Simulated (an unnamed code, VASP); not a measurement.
**Re (Rhenium) in two plane-wave programs**

Aim: how closely do two programs agree when they are given the same cell, functional and k mesh? The cell is taken from a series of runs on this material, whose earlier steps may have relaxed, scaled, displaced or heated it; both programs get it as it stands.

Calculated with the unnamed code; plane waves, with VASP 6.6.1 beside it; PBEsol.

### Step 1. Starting point

Symmetry: P6_3/mmc, No. 194, hexagonal system. Conventional cell: a = 2.723 Å, b = 2.723 Å, c = 4.470 Å, α = 90.00°, β = 90.00°, γ = 120.00°. Re has 12 Re at 2.72 to 2.73 Å nearest.

Coordinates:

```cif
data_structure
_symmetry_space_group_name_H-M 'P 1'
_symmetry_Int_Tables_number 1
_cell_length_a 2.7232
_cell_length_b 2.7232
_cell_length_c 4.4703
_cell_angle_alpha 90.000
_cell_angle_beta 90.000
_cell_angle_gamma 120.000
_cell_volume 28.71
loop_
_atom_site_label
_atom_site_type_symbol
_atom_site_fract_x
_atom_site_fract_y
_atom_site_fract_z
_atom_site_occupancy
Re1 Re 0.33333 0.66667 0.25000 1
Re2 Re 0.66667 0.33333 0.75000 1
```

### Step 2. The unnamed code: zone-centre phonons, PBEsol

The unnamed code runs on its PAW soft_1 files.

Second derivatives magnify differences that forces hide, and they need a tight electronic threshold.

input.yaml

```yaml
crystal:
  lattice:
    - [2.7232458985, 0.0, 0.0]
    - [-1.3616229493, 2.3584001289, 0.0]
    - [0.0, 0.0, 4.4703045473]
  atoms:
    - { symbol: Re, position: [0.3333333333, 0.6666666667, 0.25] }
    - { symbol: Re, position: [0.6666666667, 0.3333333333, 0.75] }
kpoints:
  mp_grid: { grid: [18, 18, 12] }
hamiltonian:
  xc: pbesol
  pseudopotentials: { kind: paw, paw: { folder: soft_1 }, xc_functional: pbe }
scf:
  occupations: { method: methfessel_paxton, width: 0.2 }
output:
  eigenvalues: true
phonons:
  method: dfpt
```

Started as:

```
> dft run input.yaml --threads 4 --pin off --max-ram 10240MiB --backend cpu --events-out ev --progress --plain --runs-dir out
```

Numbers of over 12 decimals in the logs are rounded to 6 here.

What it wrote:

```text
zone centre: on kpoints.mp_grid the ground state, and the responses unless they are solved on pairs of k-points, stand on 637 of the mesh's 3888 k-points, reduced under 4 symmetry operations, with k and −k counted as one. Each operation leaves every solved displacement unchanged or reverses it
Engine: dft, x86_64-unknown-linux-gnu
Pseudopotentials: kind: paw
Pseudopotential: Re, paw, valence charge 15, recommended cutoff 420 eV (normal), soft_1/Re.paw
Functional definition: PBEsol
  exchange = pbesol_x
  correlation = pbesol_c
Crystal: 2 atoms, lattice volume = 28.711 Å³
Basis set: ecut = 420 eV, 573 PW (Γ), exchange–correlation on 40×40×60 points (8 copies of the dense FFT grid, shifted against one another)
Bands: 19, of which v1, the nominal top of the filled ones, is band 15 counted from 1 (14 counted from 0)
Symmetry: 24 space group operations
k-points: 637 of 3888 (irreducible under 4 space group operations, time reversal used)
Non-local potential: Re, projectors of the file, l = 0: 3, l = 1: 2, l = 2: 2, l = 3: 1
PAW form: soft (Blöchl's): semilocal exchange-correlation on the pseudo side does not see the compensation charge
PAW frozen core: Re, regenerated for the run's functional, and the local potential with it (the file was generated under x = pbe(κ = 0.804, μ = 0.219515), c = pbe(β = 0.066725))
PAW one-centre angular grid: Re, 590 points (default); XC on 64 Gauss nodes
Initial density: superposition of atomic densities (chi_scale 0.1, normalization cell)
Initial wavefunctions: pseudopotential atomic-orbital guess
Functional: x = pbesol(κ = 0.804, μ = 0.123457), c = pbesol(β = 0.046)
SCF iter   1: F=—  HF=-21477.150071 eV  |F-HF|=—  |Δ(HF+E_count)|=         —  Δρ=6.27e-2  dr2=1.03e0  ethr=3.10e-3  ⟨swp⟩=4.7  Hψ=47948  notcnv=0
preconditioner: auto → none  [metal: Δε(μ)=0.014 eV  Ē_g=6.590 eV  σ=0.200 eV  W_gap=0.06  n_scr=8 (ndim 8)  ℏωp=25.9 eV  f_vac=0.000  D(μ)=1.48/eV (n_scr^D=22)  sad-step TF]
SCF iter   2: F=—  HF=-21476.869770 eV  |F-HF|=—  |Δ(HF+E_count)|=   2.80e-1  S|Δr|=    0.00e0  Δρ=3.66e-2  dr2=3.39e-1  ethr=3.10e-3  ⟨swp⟩=2.0  Hψ=19422  notcnv=0  defer=9
SCF iter   3: F=—  HF=-21476.738750 eV  |F-HF|=—  |Δ(HF+E_count)|=   1.31e-1  S|Δr|=    0.00e0  Δρ=1.73e-3  dr2=3.06e-4  ethr=1.13e-3  ⟨swp⟩=3.0  Hψ=23522  notcnv=0  defer=9
SCF iter   4: F=—  HF=-21476.739065 eV  |F-HF|=—  |Δ(HF+E_count)|=   3.14e-4  S|Δr|=    0.00e0  Δρ=1.82e-4  dr2=9.68e-6  ethr=1.02e-6  ⟨swp⟩=2.1  Hψ=17515  notcnv=0  defer=9
SCF iter   5: F=—  HF=-21476.739062 eV  |F-HF|=—  |Δ(HF+E_count)|=   2.39e-6  S|Δr|=    0.00e0  Δρ=2.93e-5  dr2=1.69e-7  ethr=3.23e-8  ⟨swp⟩=2.0  Hψ=16432  notcnv=0  defer=9
SCF iter   6: F=—  HF=-21476.739062 eV  |F-HF|=—  |Δ(HF+E_count)|=   5.18e-7  S|Δr|=    0.00e0  Δρ=6.79e-6  dr2=1.02e-8  ethr=5.63e-10  ⟨swp⟩=2.7  Hψ=22891  notcnv=0  defer=9
SCF iter   7: F=—  HF=-21476.739062 eV  |F-HF|=—  |Δ(HF+E_count)|=   2.84e-9  S|Δr|=    0.00e0  Δρ=1.15e-6  dr2=2.47e-10  ethr=3.38e-11  ⟨swp⟩=2.9  Hψ=22104  notcnv=0  defer=9
SCF iter   8: F=-21476.739062 eV  HF=-21476.739062 eV  |F-HF|=7.28e-12  |Δ(HF+E_count)|=  3.27e-11  S|Δr|=    0.00e0  Δρ=9.78e-8  dr2=9.83e-13  ethr=1.00e-12  ⟨swp⟩=6.0  Hψ=51198  notcnv=0
SCF 1 converged in 8 iterations: F = -21476.739062 eV  dr2 = 9.83e-13
  greatest PAW one-centre occupation: 0.999 electrons in one spin orbital (limit 2), on the Re atom at site 1 (counted from 0), in its partial waves of l = 0
DFPT response loops at Γ: preconditioner auto → Kerker (q_TF=auto, 2.748 Å⁻¹) (partly filled bands, converged f_vac=0.000); β = 1.00, the filter's whole step (`scf.mixing.beta` (0.50) is not read by the response loops under this deck's `scf.mixing.preconditioner`; to damp them name `kerker` or `kerker_dos`, under which they read `scf.mixing.beta`, and type it under 1.00, their step now; both keys bind the ground state too); Broyden in place of MSR1
SCF converged after 8 iterations
Stability not checked: this state was not tested for a lower state beside it, because cold or Methfessel-Paxton smearing, or corrected tetrahedra, fill the levels in a way that the test cannot read (fill_not_monotonic; see scf.lower_state_search)
Free energy (F): -21476.739062 eV
Harris-Foulkes:  -21476.739062 eV  (|F-HF|=7.28e-12)
Internal energy: -21476.740258 eV  (E = F + TS)
E sigma→0 (E₀):  -21476.739361 eV
Entropy (-TS):   0.001196 eV (0.598 meV/atom)
Fermi energy:    24.565568 eV
Step filling:    the computed levels leave a gap of 0.0000 eV = 0.0 smearing widths at the electron count; against every level under it full and every level over it empty, smearing changes F+E_penalty+E_count by +1.372 meV and its σ→0 estimate by +1.073 meV
--- Per-component energies (eV) ---
  E_band       = -126.772891
  E_kinetic    = 1049.376004
  E_local      = -1507.196762  (includes V_loc(G=0)·N_el)
  E_nonlocal   = 165.280481
  E_hartree    = 527.618254
  E_xc         = -709.761095
  E_vxc        = -581.677040  (∫ρ·V_xc dr)
  E_paw        = -17152.303434  (= ΣΔE_a)
  E_vpaw       = -307.792211  (= ΣTr[D̂ρ^β])
  E_aug_tail   = 0.000104  (compensation charges beyond the density's cutoff)
  E_ewald      = -3850.220465
  E_core_change = 0.466653  (= ΣΔE_core)
  E_smearing   = 0.001196  (= −TS)
  E_closure    = 0.000000  (closes the sum)
  Σ components = -21476.739062   (vs F -21476.739062, Δ=0.00e0)
--- Band table (eV; the first three rows and the last of 637) ---
  k-point 0: bands = [... 11 lower, 22.9372, 22.9372, 23.7630, 23.7630, 24.9028, 24.9028, 25.0469, 28.0579]
  k-point 1: bands = [... 11 lower, 22.9000, 22.9000, 23.7129, 23.7129, 24.8054, 25.0160, 25.0160, 28.0654]
  k-point 2: bands = [... 11 lower, 22.8192, 22.8192, 23.5764, 23.5764, 24.1914, 25.3199, 25.3199, 28.0679]
  k-point 636: bands = [... 11 lower, 21.1637, 22.3627, 22.3627, 24.3530, 24.3530, 28.6738, 28.6738, 31.2019]
--- Phonons (Γ-DFPT): 2 representative perturbations + reference, on 637 of 3888 k-points (Σ response iterations 5) ---
  k mesh reduced under 4 symmetry operations, with k and −k counted as one. Each operation leaves every solved displacement unchanged or reverses it
  ASR residual: 6.368e-5 → 0.000e0 eV/Å²; symmetrization residual: 6.160e-10 eV/Å²
  ASR residual per site (eV/Å²): 6.37e-5 6.37e-5
  Γ frequencies (cm⁻¹): 0.00 0.00 0.00 95.07 121.33 121.33
  non-analytic LO–TO correction: not included (Born effective charges unavailable; polar crystals: no LO–TO splitting at Γ)
```

Run time: 53 s. Hardware: 4 threads of Intel Xeon at 2.50GHz (Skylake/Cascade Lake), shared host; peak memory 1.2 GiB.

In the SCF lines HF is the Harris–Foulkes energy and dr2 the Hartree energy of the density residual, in eV; the loop may stop once dr2 is under the threshold and the program's other checks hold. Hψ counts applications of the Hamiltonian.

### Step 3. VASP: zone-centre phonons, PBEsol

The same cell, functional, mesh and smearing now go to VASP, with its own data sets.

Lines of VASP's logs that name or quote its potential files are left out.

INCAR

```
SYSTEM = Re
PREC = Accurate
ENCUT = 600
EDIFF = 1E-08
NELM = 120
ISMEAR = 1
SIGMA = 0.2
LREAL = .FALSE.
ALGO = Normal
GGA = PS
NBANDS = 13
LASPH = .TRUE.
LORBIT = 11
LWAVE = .FALSE.
LCHARG = .FALSE.
ISIF = 2
IBRION = 8
GGA_COMPAT = .FALSE.
KPAR = 2
```

POSCAR

```
Re
1.0
    2.7232458985      0.0000000000      0.0000000000
   -1.3616229493      2.3584001289      0.0000000000
    0.0000000000      0.0000000000      4.4703045473
Re
2
Direct
    0.3333333334      0.6666666668      0.2500000000
    0.6666666668      0.3333333334      0.7500000000
```

KPOINTS

```
Automatic mesh
0
Gamma
18 18 12
0 0 0
```

Potentials, in the order of the species: Re (PBE family, release 64).

Started as:

```
> mpirun -np 2 vasp_std
```

What it wrote:

```text
[banner, memory and clock lines left out]
running    2 mpi-ranks, on    1 nodes
 distrk:  each k-point on    1 cores,    2 groups
 distr:  one band on    1 cores,    1 groups

 POSCAR found type information on POSCAR Re
 POSCAR found :  1 types and       2 ions
|                                                                             |
|               ----> ADVICE to this user running VASP <----                  |
|                                                                             |
|     You enforced a specific xc type in the INCAR file but a different       |
|     [... a line on the potential file left out ...]
|     I HOPE YOU KNOW WHAT YOU ARE DOING!                                     |
|                                                                             |

 LDA part: xc-table for (Slater+PW92), standard interpolation
 POSCAR, INCAR and KPOINTS ok, starting setup
 FFT: planning ... GRIDC
 FFT: planning ... GRID_SOFT
 FFT: planning ... GRID
 WAVECAR not read
 entering main loop
       N       E                     dE             d eps       ncg     rms          rms(c)
DAV:   1     0.304465871372E+02    0.30447E+02   -0.73894E+03 12740   0.147E+03
DAV:   2    -0.253477072767E+02   -0.55794E+02   -0.47331E+02 11255   0.329E+02
DAV:   3    -0.281559072629E+02   -0.28082E+01   -0.25090E+01 11640   0.952E+01
DAV:   4    -0.282063318096E+02   -0.50425E-01   -0.49747E-01 10842   0.677E+00
DAV:   5    -0.282069708134E+02   -0.63900E-03   -0.63873E-03 11288   0.111E+00    0.465E+01
DAV:   6    -0.271082913122E+02    0.10987E+01   -0.90674E-01 11712   0.268E+01    0.196E+01
DAV:   7    -0.267351474025E+02    0.37314E+00   -0.64254E-01 11874   0.220E+01    0.480E-01
DAV:   8    -0.267237396504E+02    0.11408E-01   -0.76716E-03 10833   0.738E-01    0.141E-01
DAV:   9    -0.267226754876E+02    0.10642E-02   -0.54339E-04 12056   0.245E-01    0.468E-02
DAV:  10    -0.267226803007E+02   -0.48132E-05   -0.59727E-05 11165   0.101E-01    0.141E-02
DAV:  11    -0.267226810163E+02   -0.71558E-06   -0.78160E-07 12010   0.162E-02    0.176E-03
DAV:  12    -0.267226807564E+02    0.25991E-06   -0.29404E-08  8631   0.672E-03    0.813E-04
DAV:  13    -0.267226807652E+02   -0.88028E-08   -0.17025E-08  7614   0.174E-03
   1 F= -.26722681E+02 E0= -.26723036E+02  d E =0.106527E-02
 Linear response reoptimize wavefunctions to high precision
DAV:   1    -0.267226807645E+02    0.71782E-09   -0.70599E-09  7656   0.159E-03
DAV:   2    -0.267226807645E+02   -0.21373E-10   -0.17632E-10  5867   0.508E-04
 Linear response DOF=           2
 Linear response progress:
  Degree of freedom:   1/  2
       N       E                     dE             d eps       ncg     rms          rms(c)
RMM:   1    -0.738926282289E-01   -0.73893E-01   -0.66275E+00 29915   0.165E+02
RMM:   2    -0.142402817442E+00   -0.68510E-01   -0.68989E-02 66509   0.276E+00    0.133E-01
RMM:   3    -0.142082619952E+00    0.32020E-03   -0.18490E-03 66624   0.370E-01    0.903E-02
RMM:   4    -0.141263569951E+00    0.81905E-03   -0.10888E-03 68488   0.339E-01    0.238E-02
RMM:   5    -0.141310174876E+00   -0.46605E-04   -0.46546E-05 65544   0.786E-02    0.942E-03
RMM:   6    -0.141322150308E+00   -0.11975E-04   -0.66010E-06 69052   0.302E-02    0.252E-03
RMM:   7    -0.141322331555E+00   -0.18125E-06   -0.27328E-07 62829   0.725E-03    0.127E-03
RMM:   8    -0.141321230646E+00    0.11009E-05    0.85637E-08 64821   0.269E-03    0.396E-04
RMM:   9    -0.141320542248E+00    0.68840E-06   -0.89901E-08 70303   0.149E-03    0.665E-05
RMM:  10    -0.141320410918E+00    0.13133E-06   -0.85842E-08 67871   0.926E-04    0.259E-05
RMM:  11    -0.141320433025E+00   -0.22107E-07   -0.83530E-08 71240   0.869E-04    0.582E-06
RMM:  12    -0.141320429539E+00    0.34858E-08   -0.82970E-08 71249   0.861E-04    0.229E-06
 first order change of Fermi-energy  -0.17371E-04
 force on displaced ion       1 direction 1 :  -4.895   0.000   0.000
 Linear response progress:
  Degree of freedom:   2/  2
       N       E                     dE             d eps       ncg     rms          rms(c)
RMM:   1    -0.111250782888E+00   -0.11125E+00   -0.71780E+00 10278   0.171E+02
RMM:   2    -0.185732226995E+00   -0.74481E-01   -0.58199E-02 21306   0.332E+00    0.205E-01
RMM:   3    -0.186827844510E+00   -0.10956E-02   -0.47883E-03 22238   0.690E-01    0.117E-01
RMM:   4    -0.187142863111E+00   -0.31502E-03   -0.10175E-03 24196   0.199E-01    0.539E-02
RMM:   5    -0.187306890591E+00   -0.16403E-03   -0.30842E-04 22409   0.156E-01    0.107E-02
RMM:   6    -0.187333762288E+00   -0.26872E-04   -0.22285E-05 21799   0.425E-02    0.688E-03
RMM:   7    -0.187365544089E+00   -0.31782E-04   -0.17246E-05 21123   0.269E-02    0.306E-03
RMM:   8    -0.187361846105E+00    0.36980E-05    0.23759E-06 24293   0.935E-03    0.161E-03
RMM:   9    -0.187354133342E+00    0.77128E-05    0.11747E-05 20353   0.122E-02    0.311E-04
RMM:  10    -0.187356572179E+00   -0.24388E-05   -0.40063E-06 23689   0.350E-03    0.251E-04
RMM:  11    -0.187356482418E+00    0.89761E-07   -0.50772E-07 22486   0.146E-03    0.187E-04
RMM:  12    -0.187355928536E+00    0.55388E-06    0.61579E-10 22632   0.128E-03    0.468E-05
RMM:  13    -0.187356092171E+00   -0.16364E-06   -0.19708E-07 23987   0.106E-03    0.584E-06
RMM:  14    -0.187356084493E+00    0.76778E-08    0.17886E-07 25189   0.842E-04    0.733E-06
RMM:  15    -0.187356144574E+00   -0.60081E-07   -0.35129E-08 23633   0.823E-04    0.174E-06
RMM:  16    -0.187356135546E+00    0.90280E-08   -0.11066E-08 24476   0.820E-04    0.340E-07
 first order change of Fermi-energy   0.74062E-04
 force on displaced ion       1 direction 3 :  -0.000   0.000  -2.739
 Linear response finished
```

Parts of OUTCAR (step 3):

```text
ion  position               nearest neighbor table
   1  0.333  0.667  0.250-   2 2.73   2 2.73   2 2.73   2 2.73   2 2.73   2 2.73
   2  0.667  0.333  0.750-   1 2.73   1 2.73   1 2.73   1 2.73   1 2.73   1 2.73

  LATTYP: Found a hexagonal cell.
 ALAT       =     2.7232458985
 C/A-ratio  =     1.6415354007

 Subroutine GETGRP returns: Found 24 space group operations
 (whereof 12 operations were pure point group operations)

The static configuration has the point symmetry D_3d.
 The point group associated with its full space group is D_6h.

 Found    259 irreducible k-points:

   k-points           NKPTS =    259   k-points in BZ     NKDIM =    259   number of bands    NBANDS=     13

   dimension x,y,z NGX =    24 NGY =   24 NGZ =   36
   dimension x,y,z NGXF=    48 NGYF=   48 NGZF=   72

   ENCUT  =  600.0 eV  44.10 Ry    6.64 a.u.   5.44  5.44  8.93*2*pi/ulx,y,z

   NELECT =      14.0000    total number of electrons

 k-points in reciprocal lattice and weights: Automatic mesh
   0.00000000  0.00000000  0.00000000       0.000
   0.05555556  0.00000000  0.00000000       0.002
   0.11111111  0.00000000  0.00000000       0.002
   0.16666667  0.00000000  0.00000000       0.002
   0.22222222  0.00000000  0.00000000       0.002
   0.27777778  0.00000000  0.00000000       0.002
   0.33333333  0.00000000  0.00000000       0.002
   0.38888889  0.00000000  0.00000000       0.002
   0.44444444  0.00000000  0.00000000       0.002
[...]
0.33333333  0.27777778  0.50000000       0.003
   0.33333333  0.33333333  0.50000000       0.001

 average (electrostatic) potential at core
       1 -38.6103       2 -38.6103

  Total        1.5408171      1.5408171      0.0400549     -0.0000000      0.0000000     -0.0000000
  in kB       85.9845106     85.9845106      2.2352443     -0.0000000      0.0000000     -0.0000000
  external PRESSURE =      58.0680885 kB  Pullay stress =       0.0000000 kB

  energy-cutoff  :      600.00
  volume of cell :       28.71
      direct lattice vectors                 reciprocal lattice vectors
     2.723245899  0.000000000  0.000000000     0.367208852  0.212008130  0.000000000
    -1.361622949  2.358400129  0.000000000     0.000000000  0.424016259  0.000000000
     0.000000000  0.000000000  4.470304547     0.000000000  0.000000000  0.223698406

 POSITION                                       TOTAL-FORCE (eV/Angst)
 -----------------------------------------------------------------------------------
     -0.00000      1.57227      1.11758        -0.000000     -0.000000      0.000000
      1.36162      0.78613      3.35273         0.000000      0.000000      0.000000
 -----------------------------------------------------------------------------------
    total drift:                               -0.000000     -0.000000      0.000000

 Eigenvectors and eigenvalues of the dynamical matrix
 ----------------------------------------------------

   1 f  =    3.584452 THz    22.521779 2PiTHz  119.564462 cm-1    14.824097 meV
             X         Y         Z           dx          dy          dz
     -0.000000  1.572267  1.117576    -0.279906    0.649348    0.000000
      1.361623  0.786133  3.352728     0.279906   -0.649348    0.000000

   2 f  =    3.584452 THz    22.521779 2PiTHz  119.564462 cm-1    14.824097 meV
             X         Y         Z           dx          dy          dz
     -0.000000  1.572267  1.117576     0.649348    0.279906   -0.000000
      1.361623  0.786133  3.352728    -0.649348   -0.279906    0.000000

   3 f  =    2.681521 THz    16.848492 2PiTHz   89.445903 cm-1    11.089874 meV
             X         Y         Z           dx          dy          dz
     -0.000000  1.572267  1.117576    -0.000000    0.000000   -0.707107
      1.361623  0.786133  3.352728     0.000000    0.000000    0.707107

   4 f  =    0.000000 THz     0.000000 2PiTHz    0.000000 cm-1     0.000000 meV
             X         Y         Z           dx          dy          dz
     -0.000000  1.572267  1.117576     0.000000   -0.000000    0.707107
      1.361623  0.786133  3.352728    -0.000000    0.000000    0.707107

   5 f/i=    0.000000 THz     0.000000 2PiTHz    0.000001 cm-1     0.000000 meV
             X         Y         Z           dx          dy          dz
     -0.000000  1.572267  1.117576     0.186537    0.682059    0.000000
      1.361623  0.786133  3.352728     0.186537    0.682059    0.000000

   6 f/i=    0.000000 THz     0.000000 2PiTHz    0.000002 cm-1     0.000000 meV
             X         Y         Z           dx          dy          dz
     -0.000000  1.572267  1.117576    -0.682059    0.186537   -0.000000
      1.361623  0.786133  3.352728    -0.682059    0.186537    0.000000

 ELASTIC MODULI CONTR FROM IONIC RELAXATION (kBar)
 Direction    XX          YY          ZZ          XY          YZ          ZX
 --------------------------------------------------------------------------------
 XX        -130.9791    130.9791      0.0000      0.0000     -0.0000     -0.0000
 YY         130.9791   -130.9791     -0.0000      0.0000      0.0000      0.0000
 ZZ           0.0000     -0.0000     -0.0000     -0.0000      0.0000      0.0000
 XY           0.0000      0.0000     -0.0000   -130.9791     -0.0000     -0.0000
 YZ          -0.0000      0.0000      0.0000     -0.0000     -0.0000     -0.0000
 ZX          -0.0000      0.0000      0.0000     -0.0000     -0.0000     -0.0000
 --------------------------------------------------------------------------------
```

The data set Re keeps the semicore shell frozen, which is cheaper and a little less accurate.

### Step 4. Side by side

Known differences besides the potentials themselves: the data sets hold 30 valence electrons in the unnamed code (on its PAW soft_1 files) and 14 in VASP; the cutoff is 420 eV in the unnamed code and 600 eV in VASP; the unnamed code makes its cores anew for this functional, VASP keeps those of its PBE data sets. Total energies have different zeros and are not compared.

Compared:

```csv
quantity,unnamed code,VASP,difference
optical mode 1 (cm⁻¹),95.1,89.4,+6.29 %
optical mode 2 to 3 (cm⁻¹),121.3,119.6,+1.48 %
```

Modes are paired by rising frequency, not by their patterns, so a pair may set unlike modes beside each other; they are those without the splitting of longitudinal modes.

### Step 5. Summary of results

```yaml
r_m_s_difference_of_the_optical_zone_centre_modes_each_program_s_sorted_by_frequency_zone_centre_phonons_pbesol: 3.6 cm⁻¹
difference_in_optical_mode_1_zone_centre_phonons_pbesol: +6.3 %
```

In words: The r.m.s. difference of the optical zone-centre modes, each program's sorted by frequency is 3.6 cm⁻¹ (zone-centre phonons, PBEsol). The data sets hold unlike numbers of valence electrons (30 in the unnamed code and 14 in VASP), so part of the differences may come from the potentials. Among the rows given in per cent, the largest difference of the zone-centre phonons, PBEsol pair is in optical mode 1, +6.3 %. Such differences can come from data sets, numerical settings and the points named under the comparisons, not from the functional's error against experiment.

[Lines on the potential files, build, host, timing and source positions are cut from VASP's logs without a mark.]

[Logs are printed without paths, hosts, clocks, repeated set-up lines and the standing remarks that a program may print on its own settings, such as how far it seeks lower states.]

[Hosts, paths, dates, database ids (printed as entryN), source tags and the programs' standing remarks are cut or masked in the printed files.]

[VASP runs that did not converge can be left out without a line of their own.]
